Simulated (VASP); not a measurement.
A run of VASP 6.6.1:

File INCAR:

```
PREC     = Accurate       # precision mode
ENCUT    = 520            # plane-wave cutoff, eV
EDIFF    = 1E-6           # SCF threshold, eV
ISMEAR   = -1             # smearing method
SIGMA    = 0.01           # smearing width, eV
LREAL    = Auto         
LASPH    = T              # aspherical terms in the spheres
NELM     = 100            # most SCF steps
ALGO     = Fast           # electronic algorithm
ISIF     = 2              # what is computed and relaxed
LWAVE    = F              # write WAVECAR
LCHARG   = F              # write CHGCAR
GGA      = PE             # functional
NELECT   = 248.0        
NBANDS   = 146            # bands
```

KPOINTS

```
regular mesh
0
Gamma
  3 3 3
```

Contents of POSCAR:

```
Y8F23
1.0
    0.0000000000      6.8561960900      4.3553997500
    6.3881841300      0.0000000000      4.3553997500
    6.3881841300      6.8561960900      0.0000000000
Y F
8 23
Direct
    0.5296684196      0.4119191616      0.2202919433
    0.0297080567      0.9118795245      0.7203315804
    0.8948241117      0.5241993738      0.3551758883
    0.4020478386      0.0281285893      0.8479521614
    0.5868972735      0.9758206949      0.1558770270
    0.0941229730      0.4685949953      0.6631027265
    0.9568632937      0.0594587007      0.2931367063
    0.4860798311      0.6064894978      0.7639201689
    0.3159252376      0.0582004962      0.1152073440
    0.8279603483      0.5632333104      0.6087418201
    0.5286568556      0.3309004028      0.0150718962
    0.0604913700      0.8200607265      0.5123028438
    0.7996156452      0.3649590356      0.2713570593
    0.2521494420      0.8538093620      0.8157739606
    0.3714625054      0.2594317441      0.5744371737
    0.8574618606      0.7574602070      0.0789502698
    0.6502588879      0.9278645838      0.5997411121
    0.9279571879      0.1615644623      0.8177150494
    0.4322849506      0.6572366996      0.3220428121
    0.5796167676      0.3483824713      0.6703832324
    0.0693143118      0.8322637047      0.1806856882
    0.3455783249      0.0629306541      0.4141755108
    0.8358244892      0.5726844897      0.9044216751
    0.1347926560      0.2393330779      0.9340747624
    0.6412581799      0.7499354789      0.4220396517
    0.7376971562      0.1428549403      0.1895086300
    0.2349281038      0.6246291546      0.7213431444
    0.9786429407      0.1859317401      0.4503843548
    0.4342260394      0.6717327646      0.9978505580
    0.1710497302      0.4438723375      0.3925381394
    0.6755628263      0.9553314232      0.8785374946
```

Potentials or basis: VASP PAW PBE potentials, release 64 (Y_sv, F).

Run with:

```console
$ cat potpaw_PBE.64/Y_sv/POTCAR potpaw_PBE.64/F/POTCAR > POTCAR
$ mpirun -np 1 vasp_std > vasp.out
```

Hardware: 1 thread of AMD EPYC 9R45 96-Core Processor (Zen 5), on a shared host.

**Question.** Estimate the wall time of this run.

**Answer.** Wall time 28 min on 1 thread of AMD EPYC 9R45 96-Core Processor (Zen 5), with other jobs on the host, peak memory 0.74 GiB. Counts: scf iterations 26, k points 10.
